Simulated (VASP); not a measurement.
Input of a VASP 6.6.1 run:

INCAR

```
SYSTEM = Hf2S
PREC = Accurate ; ENCUT = 520
EDIFF = 1E-6 ; ISMEAR = 0
SIGMA = 0.1 ; LREAL = .False.
LASPH = .True. ; NELM = 100
ALGO = Normal ; ISIF = 2
LWAVE = .False. ; LCHARG = .False.
GGA = PS ; ISYM = 0
NBANDS = 35
```

The input KPOINTS:

```
Automatic mesh
0
Gamma
  6 6 1
  0.5 0.5 0
```

Contents of POSCAR:

```
Hf2S
1.0
    3.3742737662      0.0000000000      0.0000000000
   -1.6871368831      2.9222068008      0.0000000000
    0.0000000000      0.0000000000     11.7174070300
Hf S
4 2
Direct
    0.6666666667      0.3333333333      0.8998116400
    0.3333333333      0.6666666667      0.3998116400
    0.6666666667      0.3333333333      0.6001883600
    0.3333333333      0.6666666667      0.1001883600
    0.0000000000      0.0000000000      0.7500000000
    0.0000000000      0.0000000000      0.2500000000
```

Potentials or basis: VASP PAW PBE potentials, release 64 (Hf_pv, S).

Command:

```console
$ cat potpaw_PBE.64/Hf_pv/POTCAR potpaw_PBE.64/S/POTCAR > POTCAR
$ mpirun -np 1 vasp_std > vasp.out
```

(1) Estimate the largest force.

(2) What does it give for the pressure?

(3) Estimate the band gap on the k mesh.

## Answers

(1) 0.113 eV/Å.

(2) -2.9 GPa.

(3) zero (bands 26 and 27 overlap by 0.71 eV).

Caveat: the k points lie up to 0.54 Å⁻¹ apart, too coarse for converged energies and pressures of a metal; the PAW data sets were made with another functional, which shifts forces and pressure a little; spin-orbit coupling is left out, which moves the levels of the heavy elements.

Time and hardware: the PBEsol single point behind this (6 atoms in its input) took 4.8 min of wall time on one MPI rank of Intel Xeon Platinum 8259CL (Skylake/Cascade Lake). The host was shared, so the time is rough.
